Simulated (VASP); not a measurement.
# B2Ru (Pmmn) in VASP: a series of runs

Runs on B2Ru. Level: PBEsol. Tasks: single point.

All numbers are computed with VASP 6.6.1; they aren't measurements. Logs are shortened: lines on timing, memory, paths and dates and some standing lists are left out, and cuts for length are marked.

**1. The crystal as given**

It takes space group Pmmn (No. 59, orthorhombic). Conventional cell: a = 2.745 Å, b = 4.451 Å, c = 3.876 Å, α = 90.00°, β = 90.00°, γ = 90.00°. B (site symmetry m) is surrounded by 3 B at 1.70 to 1.82 Å. Around Ru (site symmetry mm2) lie 8 B at 2.07 to 2.16 Å.

**2. Single point, PBEsol**

INCAR

```
PREC = Accurate ; ENCUT = 520
EDIFF = 1E-7 ; ISMEAR = 1
SIGMA = 0.1 ; LREAL = F
LASPH = T ; NELM = 100
ALGO = Normal ; ISIF = 2
LWAVE = F ; LCHARG = T
GGA = PS ; LELF = T
LVHAR = T ; NBANDS = 29
```

KPOINTS

```
Automatic mesh
0
Gamma
  8 5 6
```

POSCAR

```
B2Ru
1.0
    2.7454835781      0.0000000000      0.0000000000
    0.0000000000      4.4512290472      0.0000000000
    0.0000000000      0.0000000000      3.8762586644
B Ru
4 2
Direct
    0.0000000000      0.8090000000      0.3610000000
    0.0000000000      0.1910000000      0.3610000000
    0.5000000000      0.3090000000      0.6390000000
    0.5000000000      0.6910000000      0.6390000000
    0.0000000000      0.0000000000      0.8492000000
    0.5000000000      0.5000000000      0.1508000000
```

Potentials or basis: VASP PAW PBE potentials, release 64 (B, Ru_pv).

On the command line:

```
$ cat potpaw_PBE.64/B/POTCAR potpaw_PBE.64/Ru_pv/POTCAR > POTCAR
$ mpirun -np 1 vasp_std > vasp.out
```

OUTCAR:

```text
PREC = Accurate
   ENCUT = 520
   EDIFF = 1E-7
   ISMEAR = 1
   LREAL = F
   LASPH = T
   NELM = 100
   ISIF = 2
   GGA = PS

 ion  position               nearest neighbor table
   1  0.000  0.809  0.361-   2 1.70   4 1.82   4 1.82   5 2.07   6 2.11   6 2.11   5 2.16
   2  0.000  0.191  0.361-   1 1.70   3 1.82   3 1.82   5 2.07   6 2.11   6 2.11   5 2.16
   3  0.500  0.309  0.639-   4 1.70   2 1.82   2 1.82   6 2.07   5 2.11   5 2.11   6 2.16
   4  0.500  0.691  0.639-   3 1.70   1 1.82   1 1.82   6 2.07   5 2.11   5 2.11   6 2.16
   5  0.000  0.000  0.849-   1 2.07   2 2.07   3 2.11   4 2.11   3 2.11   4 2.11   1 2.16   2 2.16
                             6 2.86   6 2.86   6 2.86   6 2.86
   6  0.500  0.500  0.151-   3 2.07   4 2.07   1 2.11   2 2.11   1 2.11   2 2.11   3 2.16   4 2.16
                             5 2.86   5 2.86   5 2.86   5 2.86

  LATTYP: Found a simple orthorhombic cell.
 ALAT       =     2.7454835781
 B/A-ratio  =     1.4118673648
 C/A-ratio  =     1.6212914485

  Lattice vectors:

 A1 = (  -2.7454835781,   0.0000000000,   0.0000000000)
 A2 = (   0.0000000000,   0.0000000000,   3.8762586644)
 A3 = (   0.0000000000,   4.4512290472,   0.0000000000)

Analysis of symmetry for initial positions (statically):
=====================================================================
 Subroutine PRICEL returns:
 Original cell was already a primitive cell.

 Routine SETGRP: Setting up the symmetry group for a
 simple orthorhombic supercell.

 Subroutine GETGRP returns: Found  8 space group operations
 (whereof  4 operations were pure point group operations)
 out of a pool of  8 trial point group operations.

The static configuration has the point symmetry C_2v.
 The point group associated with its full space group is D_2h.

Analysis of symmetry for dynamics (positions and initial velocities):
=====================================================================
 Subroutine PRICEL returns:
 Original cell was already a primitive cell.

 Routine SETGRP: Setting up the symmetry group for a
 simple orthorhombic supercell.

 Subroutine GETGRP returns: Found  8 space group operations
 (whereof  4 operations were pure point group operations)
 out of a pool of  8 trial point group operations.

The dynamic configuration has the point symmetry C_2v.
 The point group associated with its full space group is D_2h.

 Subroutine INISYM returns: Found  8 space group operations
 (whereof  4 operations are pure point group operations),
 and found     1 'primitive' translations

----------------------------------------------------------------------------------------

                                     Primitive cell

  volume of cell :      47.3709

  direct lattice vectors                    reciprocal lattice vectors
     2.745483578  0.000000000  0.000000000     0.364234559  0.000000000  0.000000000
     0.000000000  4.451229047  0.000000000     0.000000000  0.224657053  0.000000000
     0.000000000  0.000000000  3.876258664     0.000000000  0.000000000  0.257980720

  length of vectors
     2.745483578  4.451229047  3.876258664     0.364234559  0.224657053  0.257980720

  position of ions in fractional coordinates (direct lattice)
     0.000000000  0.809000000  0.361000000
     0.000000000  0.191000000  0.361000000
     0.500000000  0.309000000  0.639000000
     0.500000000  0.691000000  0.639000000
     0.000000000  0.000000000  0.849200000
     0.500000000  0.500000000  0.150800000

  ion indices of the primitive-cell ions
   primitive index   ion index
                 1           1
                 2           2
                 3           3
                 4           4
                 5           5
                 6           6

----------------------------------------------------------------------------------------

 KPOINTS: Automatic mesh

Automatic generation of k-mesh.
 Grid dimensions read from file:
 generate k-points for:    8    5    6

 Generating k-lattice:

  Cartesian coordinates                     Fractional coordinates (reciprocal lattice)
     0.045529320  0.000000000  0.000000000     0.125000000  0.000000000  0.000000000
     0.000000000  0.044931411  0.000000000     0.000000000  0.200000000  0.000000000
     0.000000000  0.000000000  0.042996787     0.000000000  0.000000000  0.166666667

  Length of vectors
     0.045529320  0.044931411  0.042996787

  Shift w.r.t. Gamma in fractional coordinates (k-lattice)
     0.000000000  0.000000000  0.000000000

 Subroutine IBZKPT returns following result:
 ===========================================

 Found     60 irreducible k-points:

 Following reciprocal coordinates:
            Coordinates               Weight
  0.000000  0.000000  0.000000      1.000000
  0.125000  0.000000  0.000000      2.000000
  0.250000  0.000000  0.000000      2.000000
  0.375000  0.000000  0.000000      2.000000
  0.500000  0.000000  0.000000      1.000000
  0.000000  0.200000  0.000000      2.000000
[... 16 lines left out ...]
  0.250000  0.200000  0.166667      8.000000
  0.375000  0.200000  0.166667      8.000000
 [... further k-points ...]
   k-points           NKPTS =     60   k-points in BZ     NKDIM =     60   number of bands    NBANDS=     29
   number of dos      NEDOS =    301   number of ions     NIONS =      6
   total plane-waves  NPLWV =  21600
   dimension x,y,z NGX =    20 NGY =   36 NGZ =   30
   dimension x,y,z NGXF=    40 NGYF=   72 NGZF=   60
   ions per type =               4   2
   NGX,Y,Z   is equivalent  to a cutoff of  12.11, 13.45, 12.87 a.u.
   NGXF,Y,Z  is equivalent  to a cutoff of  24.22, 26.89, 25.73 a.u.
 SYSTEM =  unknown system
   PREC   = accura    normal or accurate (medium, high low for compatibility)
   ISTART =      0    job   : 0-new  1-cont  2-samecut
   ICHARG =      2    charge: 1-file 2-atom 10-const
   ISPIN  =      1    spin polarized calculation?
   LNONCOLLINEAR =      F non collinear calculations
   LSORBIT =      F    spin-orbit coupling
   LASPH  =      T    aspherical Exc in radial PAW
   ENCUT  =  520.0 eV  38.22 Ry    6.18 a.u.   5.10  8.28  7.21*2*pi/ulx,y,z
   NELM   =    100;   NELMIN=  2; NELMDL= -5     # of ELM steps
   EDIFF  = 0.1E-06   stopping-criterion for ELM
   LREAL  =      F    real-space projection
   EDIFFG = 0.1E-05   stopping-criterion for IOM
   NSW    =      0    number of steps for IOM
   IBRION =     -1    ionic relax: 0-MD 1-quasi-New 2-CG
   NFREE  =      0    steps in history (QN), initial steepest desc. (CG)
   ISIF   =      2    stress and relaxation
   ISYM   =      2    0-nonsym 1-usesym 2-fastsym
   POTIM  = 0.5000    time-step for ionic-motion
   TEBEG  =    0.0;   TEEND  =   0.0 temperature during run
   PSTRESS=    0.0 pullay stress
   NELECT =      40.0000    total number of electrons
   NUPDOWN=      -1.0000    fix difference up-down
   EMIN   =  10.00;   EMAX   =-10.00  energy-range for DOS
   EFERMI =   0.00;   METHOD = LEGACY
   ISMEAR =     1;   SIGMA  =   0.10  broadening in eV -4-tet -1-fermi 0-gaus
   EFERMI_NEDOS =   21; number of points for ismear=-14 and -15
   IALGO  =     38    algorithm
   IMIX   =      4    mixing-type and parameters
     AMIX     =   0.40;   BMIX     =  1.00
     AMIX_MAG =   1.60;   BMIX_MAG =  1.00
  volume/ion in A,a.u.               =       7.90        53.28
  Fermi-wavevector in a.u.,A,eV,Ry     =   1.547359  2.924084 32.576684  2.394319
  Thomas-Fermi vector in A             =   2.652463
   LORBIT       =      0    0 simple, 1 ext, 2 COOP (PROOUT), +10 PAW based schemes
   GGA     = PS    functional components
   LHFCALC =     F    Hartree Fock is set to
   AEXX    =    0.0000 exact exchange contribution
   IVDW    =     0    specifies the selected vdW correction
   LEPSILON=     F    determine dielectric tensor
   LRPA    =     F    only Hartree local field effects (RPA)
 non-spin polarized calculation
 Methfessel and Paxton  Order N= 1 SIGMA  =   0.10
  energy-cutoff  :      520.00
  volume of cell :       47.37
 maximum number of plane-waves:      1298
   NGX = 11   NGY = 17   NGZ = 15

 number of electron      39.9999998 magnetization

 Free energy of the ion-electron system (eV)
  ---------------------------------------------------
  ext. energy  EPLUGINS =         0.00000000
  ---------------------------------------------------
  free energy    TOTEN  =       -49.64519758 eV

  energy without entropy =      -49.64462268  energy(sigma->0) =      -49.64500595

 E-fermi :  12.5053     XC(G=0): -13.9216

 val. band max:       12.4979022875   @ k =   0.5000   0.2000   0.1667
 cond. band min:      12.5291430825   @ k =   0.1250   0.0000   0.3333
 fundamental gap:      0.0312407950
 Fermi energy:        12.5053033696

 k-point     1 :       0.0000    0.0000    0.0000
  band No.  band energies     occupation
      1     -31.7142      2.00000
      2     -31.6518      2.00000
      3     -31.5145      2.00000
      4     -31.1366      2.00000
      5     -31.0676      2.00000
      6     -30.9636      2.00000
[... 21 lines left out ...]
     28      20.2723      0.00000
     29      20.8594      0.00000

 k-point     2 :       0.1250    0.0000    0.0000
  band No.  band energies     occupation
      1     -31.7049      2.00000
      2     -31.6483      2.00000
      3     -31.4919      2.00000
      4     -31.1423      2.00000
      5     -31.1349      2.00000
      6     -31.0408      2.00000
[... 21 lines left out ...]
     28      21.0178      0.00000
     29      21.2287      0.00000

 k-point     3 :       0.2500    0.0000    0.0000
  band No.  band energies     occupation
      1     -31.6826      2.00000
      2     -31.6432      2.00000
      3     -31.4309      2.00000
      4     -31.2911      2.00000
      5     -31.2245      2.00000
      6     -31.1626      2.00000
[... 21 lines left out ...]
     28      20.7917      0.00000
     29      22.1316      0.00000

 k-point     4 :       0.3750    0.0000    0.0000
  band No.  band energies     occupation
      1     -31.6634      2.00000
      2     -31.6490      2.00000
      3     -31.4314      2.00000
      4     -31.4030      2.00000
      5     -31.3492      2.00000
      6     -31.2035      2.00000
[... 21 lines left out ...]
     28      20.2206      0.00000
     29      21.3552      0.00000

 k-point     5 :       0.5000    0.0000    0.0000
  band No.  band energies     occupation
      1     -31.6595      2.00000
      2     -31.6595      2.00000
      3     -31.4761      2.00000
      4     -31.4761      2.00000
      5     -31.2679      2.00000
      6     -31.2679      2.00000
[... 21 lines left out ...]
     28      19.6049      0.00000
     29      22.0655      0.00000
[... 510 lines left out ...]
     28      20.3137      0.00000
     29      20.6900      0.00000

 k-point    22 :       0.1250    0.2000    0.1667
  band No.  band energies     occupation
      1     -31.7070      2.00000
      2     -31.6740      2.00000
      3     -31.4457      2.00000
      4     -31.1788      2.00000
      5     -31.1217      2.00000
      6     -31.0441      2.00000
[... 21 lines left out ...]
     28      21.1772      0.00000
     29      21.4936      0.00000

 k-point    23 :       0.2500    0.2000    0.1667
  band No.  band energies     occupation
      1     -31.6833      2.00000
      2     -31.6559      2.00000
      3     -31.4252      2.00000
      4     -31.2671      2.00000
      5     -31.2590      2.00000
      6     -31.1514      2.00000
[... 21 lines left out ...]
     28      21.4777      0.00000
     29      21.8545      0.00000

 k-point    24 :       0.3750    0.2000    0.1667
  band No.  band energies     occupation
      1     -31.6623      2.00000
      2     -31.6488      2.00000
      3     -31.4755      2.00000
      4     -31.4309      2.00000
      5     -31.2927      2.00000
      6     -31.1947      2.00000
[... 21 lines left out ...]
     28      20.5745      0.00000
     29      21.3794      0.00000

 [... further k-points ...]
[... 5 lines left out ...]
  --------------------------------------------------------------------------------------
  -------------------------------------------------------------------------------------
  Total       10.6493442     14.1732104     16.0669077      0.0000000      0.0000000      0.0000000
  in kB      360.1819144    479.3660525    543.4146433      0.0000000      0.0000000      0.0000000
  external PRESSURE =     460.9875368 kB  Pullay stress =       0.0000000 kB

 VOLUME and BASIS-vectors are now :
 -----------------------------------------------------------------------------
  energy-cutoff  :      520.00
  volume of cell :       47.37
      direct lattice vectors                 reciprocal lattice vectors
     2.745483578  0.000000000  0.000000000     0.364234559  0.000000000  0.000000000
     0.000000000  4.451229047  0.000000000     0.000000000  0.224657053  0.000000000
     0.000000000  0.000000000  3.876258664     0.000000000  0.000000000  0.257980720

 POSITION                                       TOTAL-FORCE (eV/Angst)
 -----------------------------------------------------------------------------------
      0.00000      3.60104      1.39933         0.000000     -0.642102      0.104165
      0.00000      0.85018      1.39933         0.000000      0.642102      0.104165
      1.37274      1.37543      2.47693         0.000000     -0.642102     -0.104165
      1.37274      3.07580      2.47693         0.000000      0.642102     -0.104165
      0.00000      0.00000      3.29172         0.000000      0.000000      0.831372
      1.37274      2.22561      0.58454         0.000000      0.000000     -0.831372
 -----------------------------------------------------------------------------------
    total drift:                               -0.000000      0.000000      0.000000

  FREE ENERGIE OF THE ION-ELECTRON SYSTEM (eV)
  ---------------------------------------------------
  free  energy   TOTEN  =       -49.6451975803 eV

  energy  without entropy=      -49.6446226786  energy(sigma->0) =      -49.64500595
```

Run time: 79 s. Hardware: 1 thread of Intel Xeon Platinum 8259CL at 2.50GHz (Skylake/Cascade Lake), shared host; peak memory 0.2 GiB.

What came out:

| Property | Result |
| --- | --- |
| Free energy | -49.6452 eV |
| Pressure | 46.1 GPa |
| Largest force | 0.831 eV/Å |
| Band gap on the k mesh | none (metal or under the smearing width) |

Forces in eV/Å, atoms in the order of the input:
```
B    0.000 -0.642  0.104
B    0.000  0.642  0.104
B    0.000 -0.642 -0.104
B    0.000  0.642 -0.104
Ru   0.000  0.000  0.831
Ru   0.000  0.000 -0.831
```

Levels at points of the mesh, in eV from the Fermi level:
| k point | band 17 | band 18 | band 19 | band 20 | band 21 | band 22 | band 23 | band 24 |
| --- | --- | --- | --- | --- | --- | --- | --- | --- |
| (0.00, 0.00, 0.00) | -3.47 | -2.62 | -2.07 | -1.28 | -0.15 | 2.13 | 4.41 | 4.77 |
| (0.50, 0.00, 0.00) | -2.51 | -2.51 | 0.76 | 0.76 | 2.02 | 2.02 | 2.14 | 2.14 |
| (0.00, 0.00, 0.50) | -2.76 | -2.73 | -2.24 | -2.23 | -0.93 | 0.83 | 3.31 | 4.67 |
| (0.50, 0.00, 0.50) | -3.54 | -3.54 | -0.33 | -0.33 | -0.21 | -0.21 | 1.40 | 1.40 |

Caveat: the pressure on the cell as given is tens of GPa; the PAW data sets were made with another functional, which shifts forces and pressure a little.

**3. Single point, PBEsol**

This run uses another cell than the first one, of 8.25 Å³/atom, 1.045 times its volume.

INCAR

```
ALGO = Normal ; EDIFF = 1E-7
ENCUT = 520 ; GGA = PS
ISIF = 2 ; ISMEAR = 1
LASPH = True ; LCHARG = False
LREAL = False ; LWAVE = False
NBANDS = 29 ; NELM = 60
PREC = Accurate ; SIGMA = 0.1
```

KPOINTS

```
k-points
0
Gamma
  8 5 6
```

POSCAR: that of step 2 with these lines changed.

```diff
@@ -2,5 +2,5 @@
 1.0
-    2.7454835781      0.0000000000      0.0000000000
-    0.0000000000      4.4512290472      0.0000000000
-    0.0000000000      0.0000000000      3.8762586644
+    2.7864669871      0.0000000000      0.0000000000
+    0.0000000000      4.5176750978      0.0000000000
+    0.0000000000      0.0000000000      3.9341218021
 B Ru
```

Potentials or basis: VASP PAW PBE potentials, release 64 (B, Ru_pv).

On the command line:

```
$ cat potpaw_PBE.64/B/POTCAR potpaw_PBE.64/Ru_pv/POTCAR > POTCAR
$ mpirun -np 1 vasp_std > vasp.out
```

Wall time 99 s (1 thread of Intel Xeon Platinum 8259CL at 2.50GHz (Skylake/Cascade Lake), shared host); peak memory 0.21 GiB.

The run converged. Its results:

```yaml
Free_energy: -50.1238 eV
Pressure: 25.6 GPa
Largest_force: 0.610 eV/Å
Band_gap_on_the_k_mesh: none (metal or under the smearing width)
```

Forces on the atoms (eV/Å):
```
B    0.000 -0.602  0.096
B    0.000  0.602  0.096
B    0.000 -0.602 -0.096
B    0.000  0.602 -0.096
Ru   0.000  0.000  0.398
Ru   0.000  0.000 -0.398
```

Stress tensor (GPa, compression positive):
```
18.87  0.00  0.00
 0.00 27.46  0.00
 0.00  0.00 30.35
```

Levels at points of the mesh, in eV from the Fermi level:
| k point | band 18 | band 19 | band 20 | band 21 | band 22 | band 23 |
| --- | --- | --- | --- | --- | --- | --- |
| (0.00, 0.00, 0.00) | -2.48 | -1.97 | -1.23 | -0.11 | 1.99 | 4.19 |
| (0.50, 0.00, 0.00) | -2.43 | 0.68 | 0.68 | 1.88 | 1.88 | 1.98 |
| (0.00, 0.00, 0.50) | -2.61 | -2.13 | -2.11 | -0.87 | 0.82 | 3.15 |
| (0.50, 0.00, 0.50) | -3.37 | -0.30 | -0.30 | -0.20 | -0.20 | 1.29 |

Caveat: so large a pressure means that the cell lies far from this level's equilibrium, or that cutoff or potentials fall short; the potentials were made for another functional, which shifts forces and pressure.

**4. Single point, PBEsol**

This run uses another cell than the first one, of 8.61 Å³/atom, 1.091 times its volume.

INCAR

```
ALGO = Normal
EDIFF = 1E-6
ENCUT = 520
GGA = PS
ISIF = 2
ISMEAR = 1
LASPH = True
LCHARG = False
LREAL = False
LWAVE = False
NBANDS = 29
NELM = 60
PREC = Accurate
SIGMA = 0.1
```

KPOINTS is that of step 3.

POSCAR: that of step 3 with these lines changed.

```diff
@@ -2,5 +2,5 @@
 1.0
-    2.7864669871      0.0000000000      0.0000000000
-    0.0000000000      4.5176750978      0.0000000000
-    0.0000000000      0.0000000000      3.9341218021
+    2.8262790372      0.0000000000      0.0000000000
+    0.0000000000      4.5822220341      0.0000000000
+    0.0000000000      0.0000000000      3.9903311363
 B Ru
```

On the command line:

```
$ cat potpaw_PBE.64/B/POTCAR potpaw_PBE.64/Ru_pv/POTCAR > POTCAR
$ mpirun -np 1 vasp_std > vasp.out
```

Wall time 84 s (1 thread of Intel Xeon Platinum 8259CL at 2.50GHz (Skylake/Cascade Lake), shared host); peak memory 0.21 GiB.

The run converged. Its results:

* Free energy: -50.3536 eV
* Pressure: 9.0 GPa
* Largest force: 0.569 eV/Å
* Band gap on the k mesh: none (metal or under the smearing width)

Forces on the atoms (eV/Å):
```
B    0.000 -0.561  0.095
B    0.000  0.561  0.095
B    0.000 -0.561 -0.095
B    0.000  0.561 -0.095
Ru   0.000  0.000  0.024
Ru   0.000  0.000 -0.024
```

Stress tensor (GPa, compression positive):
```
 5.07  0.00  0.00
 0.00 10.85  0.00
 0.00  0.00 10.95
```

Levels at points of the mesh, in eV from the Fermi level:
```tsv
k point	band 18	band 19	band 20	band 21	band 22	band 23
(0.00, 0.00, 0.00)	-2.36	-1.87	-1.18	-0.07	1.85	3.99
(0.50, 0.00, 0.00)	-2.36	0.61	0.61	1.76	1.76	1.83
(0.00, 0.00, 0.50)	-2.47	-2.02	-2.00	-0.81	0.81	3.00
(0.50, 0.00, 0.50)	-3.21	-0.27	-0.27	-0.20	-0.20	1.18
```

Caveat: the PAW data sets were made with another functional, which shifts forces and pressure a little.

**5. The runs side by side**

| cell | gap on the mesh (eV) | pressure (GPa) | largest force (eV/Å) |
| --- | --- | --- | --- |
| Pmmn, 7.9 Å³/atom | none | 46.1 | 0.83 |
| Pmmn, 8.25 Å³/atom | none | 25.6 | 0.61 |
| Pmmn, 8.61 Å³/atom | none | 9.0 | 0.57 |

Alike in all rows: task single point; level PBEsol; potentials or basis VASP PAW PBE potentials, release 64 (B, Ru_pv); no spin polarisation; k mesh 8 × 5 × 6; cutoff (eV) 520; smearing methfessel-paxton 0.1 eV.

Every run on the cell as given and a fine mesh finds a metal.

Caveats: the PAW data sets were made with another functional, which shifts forces and pressure a little (some runs); the pressure on the cell as given is tens of GPa (some runs); so large a pressure means that the cell lies far from this level's equilibrium, or that cutoff or potentials fall short (some runs); the potentials were made for another functional, which shifts forces and pressure (some runs).

Absolute energies hang on the potentials; compare differences alone.
